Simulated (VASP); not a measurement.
CaCl2, 6 atoms in the cell. It takes space group P4_2/mnm (No. 136, tetragonal). The conventional cell has a = 6.405 Å, b = 6.405 Å, c = 4.184 Å, α = 90.00°, β = 90.00°, γ = 90.00°. Around Ca (site symmetry mmm) lie 6 Cl at 2.75 Å. Cl (site symmetry m2m) has 3 Ca at 2.75 Å as nearest neighbours. The cell comes from a database or a generator and needn't be the stable form of this composition.

```yaml
Program: VASP 6.6.1
Task: single point
Functional: PBE
Potentials_or_basis: VASP PAW PBE potentials, release 64 (Ca_sv, Cl)
Cutoff: 520 eV
k_mesh: 4 × 4 × 7
Occupations: gaussian, width 0.014 eV
Spin: no spin polarisation
Further_INCAR_settings: ALGO = Fast; EDIFF = 1e-06
```

Potentials or basis: VASP PAW PBE potentials, release 64 (Ca_sv, Cl).

The run is started by

```bash
$ cat potpaw_PBE.64/Ca_sv/POTCAR potpaw_PBE.64/Cl/POTCAR > POTCAR
$ mpirun -np 1 vasp_std > vasp.out
```

Hardware: 1 thread of Intel(R) Xeon(R) Platinum 8559C (Emerald Rapids), with other jobs on the host.

Q: How long does it take, and how much memory?

A: It took 3.3 min on 1 thread of Intel(R) Xeon(R) Platinum 8559C (Emerald Rapids) (shared host), peak memory 0.31 GiB. Counts: scf iterations 26, k points 24.
